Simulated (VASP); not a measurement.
# EuN (Fm-3m) in VASP: single point with r2SCAN

Aim: the single point of EuN with r2SCAN.

Everything below comes from runs of VASP 6.6.1. Logs are shortened: lines on timing, memory, paths and dates and some standing lists are left out, and cuts for length are marked.

## 1. The cell of the first run

It takes space group Fm-3m (No. 225, cubic). Conventional cell: a = 5.041 Å, b = 5.041 Å, c = 5.041 Å, α = 90.00°, β = 90.00°, γ = 90.00°. Eu (site symmetry m-3m) has 6 N at 2.52 Å within 3.3 Å. Within 3.3 Å of N (site symmetry m-3m) lie 6 Eu at 2.52 Å.

## 2. Single point, r2SCAN, collinear spin, ferromagnetic start

POSCAR reads:

```
EuN
1.0
    0.0000000000      2.5202948574      2.5202948574
    2.5202948574      0.0000000000      2.5202948574
    2.5202948574      2.5202948574      0.0000000000
Eu N
1 1
Direct
    0.0000000000      0.0000000000      0.0000000000
    0.5000000000      0.5000000000      0.5000000000
```

INCAR.step1 reads:

```
SYSTEM = EuN
PREC = Accurate
ENCUT = 520
ISMEAR = 0
SIGMA = 0.1
LREAL = .FALSE.
LASPH = .TRUE.
NELM = 150
ISPIN = 2
MAGMOM = 7 0
LMAXMIX = 6
NBANDS = 22
GGA = PE
ALGO = Normal
EDIFF = 1E-4
LWAVE = .TRUE.
LCHARG = .FALSE.
```

INCAR.step2 reads:

```
SYSTEM = EuN
PREC = Accurate
ENCUT = 520
EDIFF = 1E-7
ISMEAR = 0
SIGMA = 0.1
LREAL = .FALSE.
LASPH = .TRUE.
NELM = 150
ALGO = Normal
ISIF = 2
LWAVE = .FALSE.
LCHARG = .TRUE.
ISPIN = 2
MAGMOM = 7 0
LORBIT = 11
LMAXMIX = 6
METAGGA = R2SCAN
LMIXTAU = .TRUE.
LELF = .TRUE.
LVHAR = .TRUE.
NBANDS = 22
ISTART = 1
```

KPOINTS reads:

```
regular mesh
0
G
  12 12 12
  0 0 0
```

Potentials or basis: VASP PAW PBE potentials, release 64 (Eu, N).

On the command line:

```
> cat potpaw_PBE.64/Eu/POTCAR potpaw_PBE.64/N/POTCAR > POTCAR
> cp INCAR.step1 INCAR
> mpirun -np 1 vasp_std > vasp.out
> cp INCAR.step2 INCAR
> mpirun -np 1 vasp_std > vasp.out
```

OUTCAR:

```text
SYSTEM = EuN
   PREC = Accurate
   ENCUT = 520
   EDIFF = 1E-7
   ISMEAR = 0
   LREAL = .FALSE.
   LASPH = .TRUE.
   NELM = 150
   ISIF = 2
   ISPIN = 2
   LORBIT = 11
   METAGGA = R2SCAN
   ISTART = 1

 ion  position               nearest neighbor table
   1  0.000  0.000  0.000-   2 2.52   2 2.52   2 2.52   2 2.52   2 2.52   2 2.52
   2  0.500  0.500  0.500-   1 2.52   1 2.52   1 2.52   1 2.52   1 2.52   1 2.52

  LATTYP: Found a face centered cubic cell.
 ALAT       =     5.0405897148

  Lattice vectors:

 A1 = (   0.0000000000,   2.5202948574,   2.5202948574)
 A2 = (   2.5202948574,   0.0000000000,   2.5202948574)
 A3 = (   2.5202948574,   2.5202948574,   0.0000000000)

Analysis of symmetry for initial positions (statically):
=====================================================================
 Subroutine PRICEL returns:
 Original cell was already a primitive cell.

 Routine SETGRP: Setting up the symmetry group for a
 face centered cubic supercell.

 Subroutine GETGRP returns: Found 48 space group operations
 (whereof 48 operations were pure point group operations)
 out of a pool of 48 trial point group operations.

The static configuration has the point symmetry O_h .

Analysis of symmetry for dynamics (positions and initial velocities):
=====================================================================
 Subroutine PRICEL returns:
 Original cell was already a primitive cell.

 Routine SETGRP: Setting up the symmetry group for a
 face centered cubic supercell.

 Subroutine GETGRP returns: Found 48 space group operations
 (whereof 48 operations were pure point group operations)
 out of a pool of 48 trial point group operations.

The dynamic configuration has the point symmetry O_h .

Analysis of structural, dynamic, and magnetic symmetry:
=====================================================================
 Subroutine PRICEL returns:
 Original cell was already a primitive cell.

 Routine SETGRP: Setting up the symmetry group for a
 face centered cubic supercell.

 Subroutine GETGRP returns: Found 48 space group operations
 (whereof 48 operations were pure point group operations)
 out of a pool of 48 trial point group operations.

The overall configuration has the point symmetry O_h .

 Subroutine INISYM returns: Found 48 space group operations
 (whereof 48 operations are pure point group operations),
 and found     1 'primitive' translations

----------------------------------------------------------------------------------------

                                     Primitive cell

  volume of cell :      32.0173

  direct lattice vectors                    reciprocal lattice vectors
     0.000000000  2.520294857  2.520294857    -0.198389485  0.198389485  0.198389485
     2.520294857  0.000000000  2.520294857     0.198389485 -0.198389485  0.198389485
     2.520294857  2.520294857  0.000000000     0.198389485  0.198389485 -0.198389485

  length of vectors
     3.564235169  3.564235169  3.564235169     0.343620669  0.343620669  0.343620669

  position of ions in fractional coordinates (direct lattice)
     0.000000000  0.000000000  0.000000000
     0.500000000  0.500000000  0.500000000

  ion indices of the primitive-cell ions
   primitive index   ion index
                 1           1
                 2           2

----------------------------------------------------------------------------------------

 KPOINTS: regular mesh

Automatic generation of k-mesh.
 Grid dimensions read from file:
 generate k-points for:   12   12   12

 Generating k-lattice:

  Cartesian coordinates                     Fractional coordinates (reciprocal lattice)
    -0.016532457  0.016532457  0.016532457     0.083333333  0.000000000  0.000000000
     0.016532457 -0.016532457  0.016532457     0.000000000  0.083333333  0.000000000
     0.016532457  0.016532457 -0.016532457     0.000000000  0.000000000  0.083333333

  Length of vectors
     0.028635056  0.028635056  0.028635056

  Shift w.r.t. Gamma in fractional coordinates (k-lattice)
     0.000000000  0.000000000  0.000000000

 Subroutine IBZKPT returns following result:
 ===========================================

 Found     72 irreducible k-points:

 Following reciprocal coordinates:
            Coordinates               Weight
  0.000000  0.000000  0.000000      1.000000
  0.083333  0.000000  0.000000      8.000000
  0.166667  0.000000  0.000000      8.000000
  0.250000  0.000000  0.000000      8.000000
  0.333333  0.000000  0.000000      8.000000
  0.416667  0.000000  0.000000      8.000000
[... 16 lines left out ...]
  0.500000  0.166667  0.000000     24.000000
 -0.416667  0.166667  0.000000     24.000000
 [... further k-points ...]
   k-points           NKPTS =     72   k-points in BZ     NKDIM =     72   number of bands    NBANDS=     22
   number of dos      NEDOS =    301   number of ions     NIONS =      2
   total plane-waves  NPLWV =  21952
   dimension x,y,z NGX =    28 NGY =   28 NGZ =   28
   dimension x,y,z NGXF=    56 NGYF=   56 NGZF=   56
   ions per type =               1   1
   NGX,Y,Z   is equivalent  to a cutoff of  13.06, 13.06, 13.06 a.u.
   NGXF,Y,Z  is equivalent  to a cutoff of  26.12, 26.12, 26.12 a.u.
 SYSTEM =  EuN
   PREC   = accura    normal or accurate (medium, high low for compatibility)
   ISTART =      1    job   : 0-new  1-cont  2-samecut
   ICHARG =      0    charge: 1-file 2-atom 10-const
   ISPIN  =      2    spin polarized calculation?
   LNONCOLLINEAR =      F non collinear calculations
   LSORBIT =      F    spin-orbit coupling
   LASPH  =      T    aspherical Exc in radial PAW
   ENCUT  =  520.0 eV  38.22 Ry    6.18 a.u.   6.63  6.63  6.63*2*pi/ulx,y,z
   NELM   =    150;   NELMIN=  2; NELMDL=  0     # of ELM steps
   EDIFF  = 0.1E-06   stopping-criterion for ELM
   LREAL  =      F    real-space projection
   EDIFFG = 0.1E-05   stopping-criterion for IOM
   NSW    =      0    number of steps for IOM
   IBRION =     -1    ionic relax: 0-MD 1-quasi-New 2-CG
   NFREE  =      0    steps in history (QN), initial steepest desc. (CG)
   ISIF   =      2    stress and relaxation
   ISYM   =      2    0-nonsym 1-usesym 2-fastsym
   POTIM  = 0.5000    time-step for ionic-motion
   TEBEG  =    0.0;   TEEND  =   0.0 temperature during run
   PSTRESS=    0.0 pullay stress
   NELECT =      22.0000    total number of electrons
   NUPDOWN=      -1.0000    fix difference up-down
   EMIN   =  10.00;   EMAX   =-10.00  energy-range for DOS
   EFERMI =   0.00;   METHOD = LEGACY
   ISMEAR =     0;   SIGMA  =   0.10  broadening in eV -4-tet -1-fermi 0-gaus
   EFERMI_NEDOS =   21; number of points for ismear=-14 and -15
   IALGO  =     38    algorithm
   IMIX   =      4    mixing-type and parameters
     AMIX     =   0.40;   BMIX     =  1.00
     AMIX_MAG =   1.60;   BMIX_MAG =  1.00
  volume/ion in A,a.u.               =      16.01       108.03
  Fermi-wavevector in a.u.,A,eV,Ry     =   1.444622  2.729941 28.394463  2.086934
  Thomas-Fermi vector in A             =   2.562897
   LORBIT       =     11    0 simple, 1 ext, 2 COOP (PROOUT), +10 PAW based schemes
   METAGGA = R2SCAN    functional components
   LHFCALC =     F    Hartree Fock is set to
   AEXX    =    0.0000 exact exchange contribution
   IVDW    =     0    specifies the selected vdW correction
   LEPSILON=     F    determine dielectric tensor
   LRPA    =     F    only Hartree local field effects (RPA)
 spin polarized calculation
 Gauss-broadening in eV      SIGMA  =   0.10
  energy-cutoff  :      520.00
  volume of cell :       32.02
 maximum number of plane-waves:       883
   NGX = 13   NGY = 13   NGZ = 13

 number of electron      22.0000000 magnetization       6.0000003

 Free energy of the ion-electron system (eV)
  ---------------------------------------------------
  ext. energy  EPLUGINS =         0.00000000
  ---------------------------------------------------
  free energy    TOTEN  =       -51.16201950 eV

  energy without entropy =      -51.14948438  energy(sigma->0) =      -51.15575194

 E-fermi :   3.2462     XC(G=0): -12.0060

 val. band max:        3.2395571310   @ k =   0.5000   0.3333   0.1667
 cond. band min:       3.2492046868   @ k =  -0.1667   0.1667   0.0000
 fundamental gap:      0.0096475558
 Fermi energy:         3.2462274514

 spin component 1

 k-point     1 :       0.0000    0.0000    0.0000
  band No.  band energies     occupation
      1     -38.7324      1.00000
      2     -16.2265      1.00000
      3     -16.2265      1.00000
      4     -16.2265      1.00000
      5      -9.8257      1.00000
      6       1.9508      1.00000
[... 14 lines left out ...]
     21       9.0177      0.00000
     22      15.1235      0.00000

 k-point     2 :       0.0833    0.0000    0.0000
  band No.  band energies     occupation
      1     -38.7253      1.00000
      2     -16.3350      1.00000
      3     -16.2328      1.00000
      4     -16.2328      1.00000
      5      -9.6929      1.00000
      6       1.8351      1.00000
[... 14 lines left out ...]
     21       9.4232      0.00000
     22      15.5591      0.00000

 k-point     3 :       0.1667    0.0000    0.0000
  band No.  band energies     occupation
      1     -38.7056      1.00000
      2     -16.6128      1.00000
      3     -16.2500      1.00000
      4     -16.2500      1.00000
      5      -9.3471      1.00000
      6       1.4663      1.00000
[... 14 lines left out ...]
     21      10.4146      0.00000
     22      16.7142      0.00000
[... 476 lines left out ...]
 k-point    23 :       0.5000    0.1667    0.0000
  band No.  band energies     occupation
      1     -38.6155      1.00000
      2     -17.3938      1.00000
      3     -16.4936      1.00000
      4     -16.3913      1.00000
      5      -8.4558      1.00000
      6       0.3184      1.00000
[... 14 lines left out ...]
     21      14.6565      0.00000
     22      16.9182      0.00000

 k-point    24 :      -0.4167    0.1667    0.0000
  band No.  band energies     occupation
      1     -38.6136      1.00000
      2     -17.4117      1.00000
      3     -16.5345      1.00000
      4     -16.3617      1.00000
      5      -8.3872      1.00000
      6       0.1859      1.00000
[... 14 lines left out ...]
     21      14.6886      0.00000
     22      16.9137      0.00000

 [... further k-points ...]

 spin component 2

 k-point     1 :       0.0000    0.0000    0.0000
  band No.  band energies     occupation
      1     -35.3818      1.00000
      2     -13.8117      1.00000
      3     -13.8117      1.00000
      4     -13.8117      1.00000
      5     -10.4389      1.00000
      6       2.5750      1.00000
[... 14 lines left out ...]
     21      10.1365      0.00000
     22      16.4409      0.00000

 k-point     2 :       0.0833    0.0000    0.0000
  band No.  band energies     occupation
      1     -35.3719      1.00000
      2     -14.0064      1.00000
      3     -13.8187      1.00000
      4     -13.8187      1.00000
      5     -10.2388      1.00000
      6       2.3014      1.00000
[... 14 lines left out ...]
     21      10.5555      0.00000
     22      16.8319      0.00000

 k-point     3 :       0.1667    0.0000    0.0000
  band No.  band energies     occupation
      1     -35.3449      1.00000
      2     -14.4559      1.00000
      3     -13.8376      1.00000
      4     -13.8375      1.00000
      5      -9.7735      1.00000
      6       1.6508      1.00000
[... 14 lines left out ...]
     21      11.4681      0.00000
     22      17.9161      0.00000
[... 476 lines left out ...]
 k-point    23 :       0.5000    0.1667    0.0000
  band No.  band energies     occupation
      1     -35.2209      1.00000
      2     -15.5152      1.00000
      3     -14.1476      1.00000
      4     -14.0110      1.00000
      5      -8.8463      1.00000
      6       0.3206      1.00000
[... 14 lines left out ...]
     21      15.7007      0.00000
     22      18.0679      0.00000

 k-point    24 :      -0.4167    0.1667    0.0000
  band No.  band energies     occupation
      1     -35.2183      1.00000
      2     -15.5438      1.00000
      3     -14.2034      1.00000
      4     -13.9696      1.00000
      5      -8.7640      1.00000
      6       0.1636      1.00000
[... 14 lines left out ...]
     21      15.9485      0.00000
     22      17.9204      0.00000

 [... further k-points ...]
[... 5 lines left out ...]
  --------------------------------------------------------------------------------------
  -------------------------------------------------------------------------------------
  Total       -0.0028561     -0.0028561     -0.0028561      0.0000000     -0.0000000      0.0000000
  in kB       -0.1429236     -0.1429236     -0.1429236      0.0000000     -0.0000000      0.0000000
  external PRESSURE =      -0.1429236 kB  Pullay stress =       0.0000000 kB

 VOLUME and BASIS-vectors are now :
 -----------------------------------------------------------------------------
  energy-cutoff  :      520.00
  volume of cell :       32.02
      direct lattice vectors                 reciprocal lattice vectors
     0.000000000  2.520294857  2.520294857    -0.198389485  0.198389485  0.198389485
     2.520294857  0.000000000  2.520294857     0.198389485 -0.198389485  0.198389485
     2.520294857  2.520294857  0.000000000     0.198389485  0.198389485 -0.198389485

 POSITION                                       TOTAL-FORCE (eV/Angst)
 -----------------------------------------------------------------------------------
      0.00000      0.00000      0.00000        -0.000000     -0.000000     -0.000000
      2.52029      2.52029      2.52029         0.000000      0.000000      0.000000
 -----------------------------------------------------------------------------------
    total drift:                                0.000000      0.000000      0.000000

  FREE ENERGIE OF THE ION-ELECTRON SYSTEM (eV)
  ---------------------------------------------------
  free  energy   TOTEN  =       -51.1620194971 eV

  energy  without entropy=      -51.1494843818  energy(sigma->0) =      -51.15575194

 total charge

# of ion       s       p       d       f       tot
--------------------------------------------------
    1        2.058   5.804   0.518   6.320  14.701
    2        1.266   2.376   0.000   0.000   3.642
--------------------------------------------------
tot          3.324   8.180   0.518   6.320  18.342

 magnetization (x)

# of ion       s       p       d       f       tot
--------------------------------------------------
    1       -0.018  -0.177   0.096   6.222   6.122
    2       -0.021  -0.355   0.000   0.000  -0.376
--------------------------------------------------
tot         -0.039  -0.532   0.096   6.222   5.747
```

Wall time 4.5 min (1 thread of Intel Xeon 6975P-C (Granite Rapids), shared host); peak memory 0.26 GiB.

Results:

| Quantity | Value |
| --- | --- |
| Free energy | -51.1620 eV |
| Pressure | 0.0 GPa |
| Band gap on the k mesh | zero (filled and empty bands overlap) |
| Net moment | 6.00 μB per cell |
| Site moments | Eu +6.12; N -0.38 μB |
| Valence electrons inside the program's atomic spheres | Eu 14.70; N 3.64 |

Caveat: the PAW data sets were made with another functional, which shifts forces and pressure a little; spin-orbit coupling is left out, which moves the levels of the heavy elements; a cell with one magnetic atom can't hold antiferromagnetic order, which such compounds often take; semilocal functionals describe open f shells poorly, which spoils levels, moments and volumes.
